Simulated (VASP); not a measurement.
## Ti2SnC: equation of state with PBEsol

The system is Ti2SnC.

```
CELL_PARAMETERS angstrom
3.17017 0.00000 0.00000
-1.58509 2.74545 0.00000
0.00000 0.00000 13.69520
ATOMIC_POSITIONS crystal
Sn 0.66667 0.33333 0.25000
Sn 0.33333 0.66667 0.75000
Ti 0.66667 0.33333 0.91866
Ti 0.66667 0.33333 0.58134
Ti 0.33333 0.66667 0.41866
Ti 0.33333 0.66667 0.08134
C 0.00000 0.00000 0.50000
C 0.00000 0.00000 0.00000
```

The cell comes from a database or a generator and needn't be the stable form of this composition.

```yaml
Program: VASP 6.6.1
Task: equation of state
Functional: PBEsol
Potentials_or_basis: VASP PAW PBE potentials, release 64 (Sn_d, Ti_sv, C)
Cutoff: 520 eV
k_mesh: 10 × 10 × 2
Occupations: fermi-dirac, width 0.05 eV
Spin: no spin polarisation
```

* Equilibrium volume: 14.55 Å³/atom
* Bulk modulus at fixed shape and positions: 167 GPa
* Pressure derivative of the bulk modulus: 4.2

Energy against volume, from the lowest point:
| volume (Å³/atom) | energy (meV/atom) |
| --- | --- |
| 14.006 | 11.04 |
| 14.304 | 2.06 |
| 14.602 | 0.00 |
| 14.900 | 4.17 |
| 15.198 | 13.94 |
| 15.496 | 28.73 |
| 15.794 | 48.03 |


Caveat: the cell was scaled at fixed shape and fractional positions, which overstates the stiffness of a crystal with free parameters, most of all of layers and chains; the PAW data sets were made with another functional, which shifts forces and pressure a little.

Cost: the PBEsol equation of state behind this (8 atoms in its input) took 6.6 min (wall time) on 2 MPI ranks of Intel Xeon Platinum 8559C (Emerald Rapids). Command: `mpirun -np 2 vasp_std > vasp.out`. The host was shared, so the time is rough.
